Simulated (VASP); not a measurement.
# Al2O3 (Corundum): a set of VASP runs, part 3 of 4

Aim: see what Al2O3 (Corundum) gives as the level of theory, the job and the settings change. The start is a cell from a database of measured crystal structures.

VASP 6.6.1, plane waves and PAW; the level of theory is named at each step.

So far, gap on the k-mesh (eV): step 2 (reference run) 6.21; step 3 (a single point (PBE, through ASE)) 6.22.

**5. Relaxing cell and atoms (PBE + D3**

This step: PBE with D3, spin-polarised from a ferromagnetic start; plane waves and PAW (Al, O) (VASP 6.6.1).

The start need not lie at this functional's minimum. ISIF = 3 frees volume, shape and positions, and EDIFFG sets the threshold on forces and stress at which the search stops. A dispersion term adds the long-range attraction that semilocal functionals lack. D3 makes the C6 coefficients depend on coordination; zero damping switches the term off at short range.

Contents of INCAR:

```
SYSTEM = Al2O3
PREC = Accurate
ENCUT = 520
EDIFF = 1E-06
NELM = 100
ISMEAR = -1
SIGMA = 0.1
LREAL = .FALSE.
ALGO = Normal
GGA = PE
IVDW = 11
NBANDS = 39
ISPIN = 2
MAGMOM = 0.5 0.5 0.5 0.5 0 0 0 0 0 0
LORBIT = 11
LWAVE = .FALSE.
LCHARG = .FALSE.
KPAR = 4
IBRION = 2
NSW = 60
ISIF = 3
EDIFFG = -0.01
```

Contents of POSCAR:

```
Al2O3
1.0
    2.3802500000      1.3742379782      4.3318666667
   -2.3802500000      1.3742379782      4.3318666667
    0.0000000000     -2.7484759565      4.3318666667
Al O
4 6
Direct
    0.8457490000      0.8544030000      0.8516930000
    0.6390710000      0.6389110000      0.6493700000
    0.1367670000      0.1522240000      0.1522670000
    0.3527800000      0.3592080000      0.3494350000
    0.0582960000      0.7605830000      0.4264510000
    0.7604870000      0.4366130000      0.0530210000
    0.4418660000      0.0647350000      0.7454110000
    0.9632470000      0.2488520000      0.5380560000
    0.2419810000      0.5638450000      0.9375090000
    0.5462110000      0.9516150000      0.2546710000
```

Contents of KPOINTS:

```
Automatic mesh
0
Gamma
5 5 5
0 0 0
```

Potentials, in the order of the species: Al and O (PBE family, release 64).

Launch:

```console
$ mpirun -np 4 vasp_std
```

What it wrote:

```text
[... set-up lines as in an earlier step ...]
 entering main loop
       N       E                     dE             d eps       ncg     rms          rms(c)
DAV:   1     0.207738450704E+03    0.20774E+03   -0.25165E+04  9836   0.117E+03
DAV:   2    -0.702862145469E+02   -0.27802E+03   -0.26843E+03 12317   0.266E+02
DAV:   3    -0.824692164373E+02   -0.12183E+02   -0.12137E+02 12661   0.544E+01
DAV:   4    -0.825551113295E+02   -0.85895E-01   -0.85864E-01 11957   0.530E+00
DAV:   5    -0.825561368840E+02   -0.10256E-02   -0.10255E-02 12377   0.569E-01    0.179E+01
DAV:   6    -0.744135620111E+02    0.81426E+01   -0.23347E+01 12227   0.258E+01    0.607E+00
DAV:   7    -0.744655901760E+02   -0.52028E-01   -0.94976E-01 12124   0.446E+00    0.347E+00
DAV:   8    -0.744797841136E+02   -0.14194E-01   -0.67625E-02 11736   0.185E+00    0.195E+00
DAV:   9    -0.744834709167E+02   -0.36868E-02   -0.86134E-03 12283   0.598E-01    0.495E-01
DAV:  10    -0.744849367734E+02   -0.14659E-02   -0.63058E-03 12442   0.392E-01    0.253E-01
DAV:  11    -0.744853425909E+02   -0.40582E-03   -0.35199E-04 11536   0.112E-01    0.858E-02
DAV:  12    -0.744853940517E+02   -0.51461E-04   -0.10402E-04 11657   0.629E-02    0.176E-02
DAV:  13    -0.744853978958E+02   -0.38441E-05   -0.73884E-06 12366   0.177E-02    0.672E-03
DAV:  14    -0.744853991098E+02   -0.12140E-05   -0.21114E-06  9917   0.918E-03    0.251E-03
DAV:  15    -0.744853992250E+02   -0.11518E-06   -0.37773E-07  8473   0.391E-03
   1 F= -.76071255E+02 E0= -.76071255E+02  d E =-.760713E+02  mag=     0.0000
 curvature:   0.00 expect dE= 0.000E+00 dE for cont linesearch  0.000E+00
 trial: gam= 0.00000 g(F)=  0.663E+00 g(S)=  0.115E+00 ort = 0.000E+00 (trialstep = 0.100E+01)
 search vector abs. value=  0.778E+00
 bond charge predicted
       N       E                     dE             d eps       ncg     rms          rms(c)
DAV:   1    -0.748733129027E+02   -0.38791E+00   -0.14210E+02  9828   0.643E+01    0.441E+00
DAV:   2    -0.747907659533E+02    0.82547E-01   -0.36633E+00 12800   0.100E+01    0.170E+00
DAV:   3    -0.747451658463E+02    0.45600E-01   -0.20513E-01 12345   0.258E+00    0.561E-01
DAV:   4    -0.747400449067E+02    0.51209E-02   -0.25719E-02 12586   0.942E-01    0.354E-01
DAV:   5    -0.747383382647E+02    0.17066E-02   -0.41956E-03 12570   0.406E-01    0.716E-02
DAV:   6    -0.747383344482E+02    0.38165E-05   -0.74456E-04 11754   0.162E-01    0.410E-02
DAV:   7    -0.747383334766E+02    0.97158E-06   -0.67650E-05 12661   0.462E-02    0.225E-02
DAV:   8    -0.747383270864E+02    0.63901E-05   -0.17677E-05 12378   0.305E-02    0.839E-03
DAV:   9    -0.747383265173E+02    0.56913E-06   -0.26688E-06  9445   0.935E-03
   2 F= -.76260199E+02 E0= -.76260199E+02  d E =-.188944E+00  mag=    -0.0000
[... from here on, the cycles between the ionic steps are left out ...]
   3 F= -.76317445E+02 E0= -.76317445E+02  d E =-.246190E+00  mag=     0.0000
   4 F= -.76347894E+02 E0= -.76347894E+02  d E =-.304494E-01  mag=    -0.0000
   5 F= -.76347894E+02 E0= -.76347894E+02  d E =-.304495E-01  mag=     0.0000
   6 F= -.76355098E+02 E0= -.76355098E+02  d E =-.720330E-02  mag=    -0.0000
   7 F= -.76355651E+02 E0= -.76355651E+02  d E =-.775701E-02  mag=     0.0000
   8 F= -.76356736E+02 E0= -.76356736E+02  d E =-.108458E-02  mag=     0.0000
   9 F= -.76356765E+02 E0= -.76356765E+02  d E =-.111404E-02  mag=    -0.0000
  10 F= -.76356919E+02 E0= -.76356919E+02  d E =-.154019E-03  mag=     0.0000
  11 F= -.76356921E+02 E0= -.76356921E+02  d E =-.155994E-03  mag=     0.0000
 curvature:  -0.63 expect dE=-0.331E-04 dE for cont linesearch -0.335E-07
 trial: gam= 0.16588 g(F)=  0.469E-04 g(S)=  0.591E-05 ort = 0.420E-05 (trialstep = 0.995E+00)
 search vector abs. value=  0.633E-04
 bond charge predicted
       N       E                     dE             d eps       ncg     rms          rms(c)
DAV:   1    -0.747952088057E+02    0.47592E-04   -0.82439E-03  9912   0.490E-01    0.226E-02
DAV:   2    -0.747952178329E+02   -0.90272E-05   -0.17152E-04 12856   0.672E-02    0.132E-02
DAV:   3    -0.747952139904E+02    0.38425E-05   -0.29899E-06 11534   0.132E-02    0.566E-03
DAV:   4    -0.747952133168E+02    0.67356E-06   -0.21513E-06  8616   0.907E-03
  12 F= -.76356951E+02 E0= -.76356951E+02  d E =-.298955E-04  mag=     0.0000
 trial-energy change:   -0.000030  1 .order   -0.000029   -0.000053   -0.000005
 step:   1.1082(harm=  1.1082)  dis= 0.00077  next Energy=   -76.356951 (dE=-0.296E-04)
 reached required accuracy - stopping structural energy minimisation
```

Wall time 22 min (4 MPI ranks of AMD EPYC 7R43, shared host); peak memory 1.9 GiB; 89 min of CPU time.

OUTCAR, selected parts (step 5):

```text
   k-points           NKPTS =     63   k-points in BZ     NKDIM =     63   number of bands    NBANDS=     39

   NELECT =      48.0000    total number of electrons

 Edisp (eV)   -1.56167

 E-fermi :   8.1832

 spin component 1
 k-point     1 :       0.0000    0.0000    0.0000
  band No.  band energies     occupation
    ...
     20       5.4872      1.00000
     21       5.4894      1.00000
     22       5.9213      1.00000
     23       5.9216      1.00000
     24       5.9643      1.00000
     25      11.9823      0.00000
     26      14.9717      0.00000
     27      16.5042      0.00000
     28      17.3457      0.00000
     29      17.3468      0.00000
    ...

 k-point     2 :       0.2000   -0.0000    0.0000
  band No.  band energies     occupation
    ...
     20       4.8961      1.00000
     21       5.2650      1.00000
     22       5.5855      1.00000
     23       5.8614      1.00000
     24       5.8967      1.00000
     25      12.8526      0.00000
     26      15.6660      0.00000
     27      15.9881      0.00000
     28      16.8823      0.00000
     29      16.9389      0.00000
    ...

 Edisp (eV)   -1.56174

  Total       0.00219     0.00101     0.00291    -0.00982     0.00593    -0.00344
  in kB       0.04065     0.01879     0.05394    -0.18225     0.11002    -0.06384
  external pressure =        0.04 kB  Pullay stress =        0.00 kB

 POSITION                                       TOTAL-FORCE (eV/Angst)
 -----------------------------------------------------------------------------------
     -0.01033      0.01350     11.11662        -0.002965      0.001710      0.001336
     -0.01040      0.01383      8.45148        -0.001572     -0.000450     -0.000037
     -0.01052      0.01407      1.92170         0.000491     -0.000343     -0.001104
     -0.01080      0.01400      4.58685         0.003014     -0.001885      0.000920
     -1.67043     -0.09726      5.43074         0.002337     -0.000027      0.000056
      0.72329      1.50672      5.43094        -0.001230     -0.002433     -0.002437
      0.91530     -1.36766      5.43089        -0.000813      0.000836      0.001219
      1.64922      0.12472      7.60784        -0.000098      0.002409     -0.003082
     -0.74436     -1.47900      7.60775         0.002996     -0.001558     -0.000899
     -0.93625      1.39513      7.60692        -0.002159      0.001742      0.004027
 -----------------------------------------------------------------------------------
    total drift:                               -0.000012     -0.000194      0.000782

  FREE ENERGIE OF THE ION-ELECTRON SYSTEM (eV)
  ---------------------------------------------------
  free  energy   TOTEN  =       -76.3569512129 eV

  energy  without entropy=      -76.3569512127  energy(sigma->0) =      -76.35695121

 reached required accuracy - stopping structural energy minimisation

 magnetization (x)
# of ion       s       p       d       tot
------------------------------------------
    1        0.000   0.000   0.000   0.000
    2        0.000   0.000   0.000   0.000
    3       -0.000  -0.000   0.000  -0.000
    4       -0.000  -0.000   0.000  -0.000
    5       -0.000   0.000   0.000  -0.000
    6       -0.000  -0.000   0.000  -0.000
    7       -0.000  -0.000   0.000  -0.000
    8       -0.000  -0.000   0.000  -0.000
    9       -0.000  -0.000   0.000  -0.000
   10       -0.000  -0.000   0.000  -0.000
--------------------------------------------------
tot         -0.000  -0.000   0.000  -0.000

[... 3 parts as in an earlier step ...]

[... 13 further parts left out ...]
```

CONTCAR:

```
Al2O3
   1.00000000000000
     2.3933974092268073    1.3816976707058146    4.3532434257892296
    -2.3930231778057887    1.3813496017992326    4.3531889489086861
    -0.0001147559082463   -2.7635334904293147    4.3533971032479046
  Al              O
     4     6
Direct
     0.8506818351460083    0.8550908559315014    0.8478494077158906
     0.6466326204927375    0.6510507466873621    0.6437233159902372
     0.1466460923591390    0.1510576157469826    0.1437335849972636
     0.3506518345590566    0.3552027604432801    0.3477994780269877
     0.0551289572633568    0.7531583924943870    0.4392227067741215
     0.7486909155910726    0.4465541559342248    0.0523211439800376
     0.4421098628262384    0.0596560969244672    0.7457595899082164
     0.9421304768832357    0.2530713432392892    0.5524077556475255
     0.2486368876563783    0.5596866417762993    0.9392554329632122
     0.5551455172227756    0.9464603908221972    0.2458115839965009
```

The steps of the relaxation:

```
step  energy less that of the first step (eV)  largest force (eV/Å)  pressure (GPa)  volume (Å³)
   1                                   0.0000                2.0654            5.08        85.02
   2                                  -0.1889                0.7344           -5.05        88.38
   3                                  -0.2462                0.5296           -2.17        87.22
   4                                  -0.2766                0.2093            0.77        86.12
   5                                  -0.2766                0.2093            0.73        86.12
   6                                  -0.2838                0.0927           -0.05        86.39
   7                                  -0.2844                0.0966           -0.32        86.48
   8                                  -0.2855                0.0408            0.12        86.33
   9                                  -0.2855                0.0380            0.06        86.35
  10                                  -0.2857                0.0149           -0.01        86.37
  11                                  -0.2857                0.0161           -0.01        86.37
  12                                  -0.2857                0.0049            0.00        86.37
```

```
     cell as run  before  after  change
           a (Å)   5.130  5.156  +0.5 %
           b (Å)   5.130  5.156  +0.5 %
           c (Å)   5.130  5.156  +0.5 %
           α (°)   55.29  55.30  +0.0 %
           β (°)   55.29  55.31  +0.0 %
           γ (°)   55.29  55.31  +0.0 %
volume (Å³/atom)    8.50   8.64  +1.6 %
```

The atoms that moved most (Å, as changes of fractional coordinates times the final cell):

```
atom      dx      dy      dz  length
  O8  -0.061  -0.063  -0.011   0.088
 Al2  -0.011   0.043   0.061   0.075
  O6  -0.052  -0.001  -0.011   0.053
  O5   0.010  -0.050   0.009   0.052
 O10   0.034   0.030  -0.022   0.050
 Al3   0.026   0.036   0.001   0.044
 Al4   0.004  -0.004  -0.034   0.034
  O9   0.026  -0.001   0.018   0.032
```

The relaxed structure:

```
Al O
1.0
     2.39340    1.38170    4.35324
    -2.39302    1.38135    4.35319
    -0.00011   -2.76353    4.35340
Al O
4 6
Direct
  0.85068 0.85509 0.84785
  0.64663 0.65105 0.64372
  0.14665 0.15106 0.14373
  0.35065 0.35520 0.34780
  0.05513 0.75316 0.43922
  0.74869 0.44655 0.05232
  0.44211 0.05966 0.74576
  0.94213 0.25307 0.55241
  0.24864 0.55969 0.93926
  0.55515 0.94646 0.24581
```

Numbers from this step:

```yaml
bands: 39
irreducible_k_points: 63
symmetry_operations: 1
free_energy_toten: -76.3570 eV
fermi_energy: 8.183 eV
pressure: 0.003779 GPa
scf_cycles_over_all_ionic_steps: 74
gap_on_the_k_mesh: 6.018 eV
least_direct_gap_on_the_k_mesh: 6.018 eV
```

The spin moment in the PAW sphere vanishes on all atoms.

It ends with a largest force of 0.005 eV/Å and a pressure of 0.00 GPa.

**6. Total and projected DOS (revPBE + TS), changed input**

This step: revPBE with TS, spin-polarised from a ferromagnetic start; plane waves and PAW (Al, O) (VASP 6.6.1).

A density of states needs more k-points than a total energy; ISMEAR = -5 takes tetrahedra, and LORBIT projects the states on the PAW spheres. The mesh is finer than in the run before. revPBE by itself binds more weakly than PBE and expands cells; dispersion terms fitted to it are the larger for that. The Tkatchenko-Scheffler scheme scales free-atom polarisabilities by Hirshfeld volumes. Some settings are moved from the usual, to see what they do.

Contents of INCAR:

```
SYSTEM = Al2O3
PREC = Accurate
ENCUT = 520
EDIFF = 1E-06
NELM = 100
ISMEAR = -5
SIGMA = 0.1
LREAL = .FALSE.
ALGO = Normal
GGA = RE
IVDW = 20
NBANDS = 53
ISPIN = 2
MAGMOM = 0.5 0.5 0.5 0.5 0 0 0 0 0 0
LORBIT = 11
LWAVE = .FALSE.
LCHARG = .FALSE.
KPAR = 4
NEDOS = 2001
NELMDL = -8
```

Contents of POSCAR:

```
Al2O3
1.0
    2.3802500000      1.3742379782      4.3318666667
   -2.3802500000      1.3742379782      4.3318666667
    0.0000000000     -2.7484759565      4.3318666667
Al O
4 6
Direct
    0.8521600000      0.8521600000      0.8521600000
    0.6478400000      0.6478400000      0.6478400000
    0.1478400000      0.1478400000      0.1478400000
    0.3521600000      0.3521600000      0.3521600000
    0.0566800000      0.7500000000      0.4433200000
    0.7500000000      0.4433200000      0.0566800000
    0.4433200000      0.0566800000      0.7500000000
    0.9433200000      0.2500000000      0.5566800000
    0.2500000000      0.5566800000      0.9433200000
    0.5566800000      0.9433200000      0.2500000000
```

Contents of KPOINTS:

```
Automatic mesh
0
Monkhorst-Pack
7 7 7
0 0 0
```

Launch:

```console
$ mpirun -np 4 vasp_std
```

What it wrote:

```text
[banner, memory and clock lines left out]
running    4 mpi-ranks, on    1 nodes
[...]
|                                                                             |
|               ----> ADVICE to this user running VASP <----                  |
|                                                                             |
|     You enforced a specific xc type in the INCAR file but a different       |
|     [... a line on the potential file left out ...]
|     I HOPE YOU KNOW WHAT YOU ARE DOING!                                     |
|                                                                             |

|                                                                             |
|     EEEEEEE  RRRRRR   RRRRRR   OOOOOOO  RRRRRR      ###     ###     ###     |
|     E        R     R  R     R  O     O  R     R     ###     ###     ###     |
|     E        R     R  R     R  O     O  R     R     ###     ###     ###     |
|     EEEEE    RRRRRR   RRRRRR   O     O  RRRRRR       #       #       #      |
|     E        R   R    R   R    O     O  R   R                               |
|     E        R    R   R    R   O     O  R    R      ###     ###     ###     |
|     EEEEEEE  R     R  R     R  OOOOOOO  R     R     ###     ###     ###     |
|                                                                             |
|     vdw_forces_TS: ERROR unsupported xc-functional:                         |
|      please    define parameter VDW_SR for this functional                  |
|                                                                             |
|       ---->  I REFUSE TO CONTINUE WITH THIS SICK JOB ... BYE!!! <----       |
|                                                                             |

1
1
1
1
```

Wall time 4.4 s (4 MPI ranks).

VASP stopped before it finished a first electronic cycle.

VASP's message: “vdw_forces_TS: ERROR unsupported xc-functional: please define parameter VDW_SR for this functional”. No number of this run is used.

Settings moved from the usual: NELMDL = -8.

[end of part 3 of 4]

[Lines on the potential files, build, host, timing and source positions are cut from VASP's logs without a mark.]

[Logs are printed without paths, hosts, clocks, repeated set-up lines and the standing remarks that a program may print on its own settings, such as how far it seeks lower states.]

[Hosts, paths, dates, database ids (printed as entryN), source tags and the programs' standing remarks are cut or masked in the printed files.]

[A measured line is paired with the nearest computed mode of its activity, which favours agreement.]

[In band tables of VASP the shares of atoms and orbitals are scaled to a sum of 1 inside the atoms' spheres.]
